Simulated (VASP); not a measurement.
Nb3Pd, 4 atoms in the cell. The structure is orthorhombic, space group Cmmm (No. 65). Conventional cell: a = 3.445 Å, b = 4.435 Å, c = 9.077 Å, α = 90.00°, β = 90.00°, γ = 90.00°. Nb (site symmetry mm2) is surrounded by 4 Pd at 2.78 to 3.11 Å and 6 Nb at 2.81 to 2.92 Å. Around Nb (site symmetry mmm) lie 8 Nb at 2.81 to 2.92 Å. Pd (site symmetry mmm) is surrounded by 8 Nb at 2.78 to 3.11 Å and 4 Pd at 2.81 Å. The cell comes from a database or a generator and needn't be the stable form of this composition.

```yaml
Program: VASP 6.6.1
Task: single point
Functional: PBE
Potentials_or_basis: VASP PAW PBE potentials, release 64 (Nb_sv, Pd)
Cutoff: 520 eV
k_mesh: 6 × 6 × 2
Occupations: gaussian, width 0.1 eV
Spin: no spin polarisation
Dipole_correction: no
Further_INCAR_settings: ALGO = Normal; EDIFF = 1e-06; NBANDS = 32
```

Potentials or basis: VASP PAW PBE potentials, release 64 (Nb_sv, Pd).

Command:

```sh
$ cat potpaw_PBE.64/Nb_sv/POTCAR potpaw_PBE.64/Pd/POTCAR > POTCAR
$ mpirun -np 1 vasp_std > vasp.out
```

Hardware: 1 thread of Intel(R) Xeon(R) 6975P-C (Granite Rapids), on a shared host.

Question: Estimate the wall time of this run.

Answer: Run time: 34 s on 1 thread of Intel(R) Xeon(R) 6975P-C (Granite Rapids), with other jobs on the host, peak memory 0.21 GiB. Counts: scf iterations 16, k points 26.
